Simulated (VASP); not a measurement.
A run of VASP 6.6.1:

The input INCAR:

```
  ALGO = Fast
  EDIFF = 1E-7
  ENCUT = 520
  GGA = PE
  ISIF = 2
  ISMEAR = -1
  LASPH = True
  LCHARG = False
  LREAL = False
  LWAVE = False
  NBANDS = 34
  NELM = 100
  PREC = Accurate
  SIGMA = 0.08
```

The input KPOINTS:

```
k-points
0
Gamma
  8 8 8
```

Contents of POSCAR:

```
CaPb3
1.0
    4.8910000000      0.0000000000      0.0000000000
    0.0000000000      4.8910000000      0.0000000000
    0.0000000000      0.0000000000      4.8910000000
Ca Pb
1 3
Direct
    0.0000000000      0.0000000000      0.0000000000
    0.0000000000      0.5000000000      0.5000000000
    0.5000000000      0.0000000000      0.5000000000
    0.5000000000      0.5000000000      0.0000000000
```

Potentials or basis: VASP PAW PBE potentials, release 64 (Ca_sv, Pb_d).

Run with:

```bash
$ cat potpaw_PBE.64/Ca_sv/POTCAR potpaw_PBE.64/Pb_d/POTCAR > POTCAR
$ mpirun -np 1 vasp_std > vasp.out
```

Hardware: 1 thread of Intel(R) Xeon(R) 6975P-C (Granite Rapids), with other jobs on the host.

Task: How long does it take, and how much memory?

Result: Wall time 100 s on 1 thread of Intel(R) Xeon(R) 6975P-C (Granite Rapids) (shared host), peak memory 0.28 GiB. Counts: scf iterations 26, k points 35.
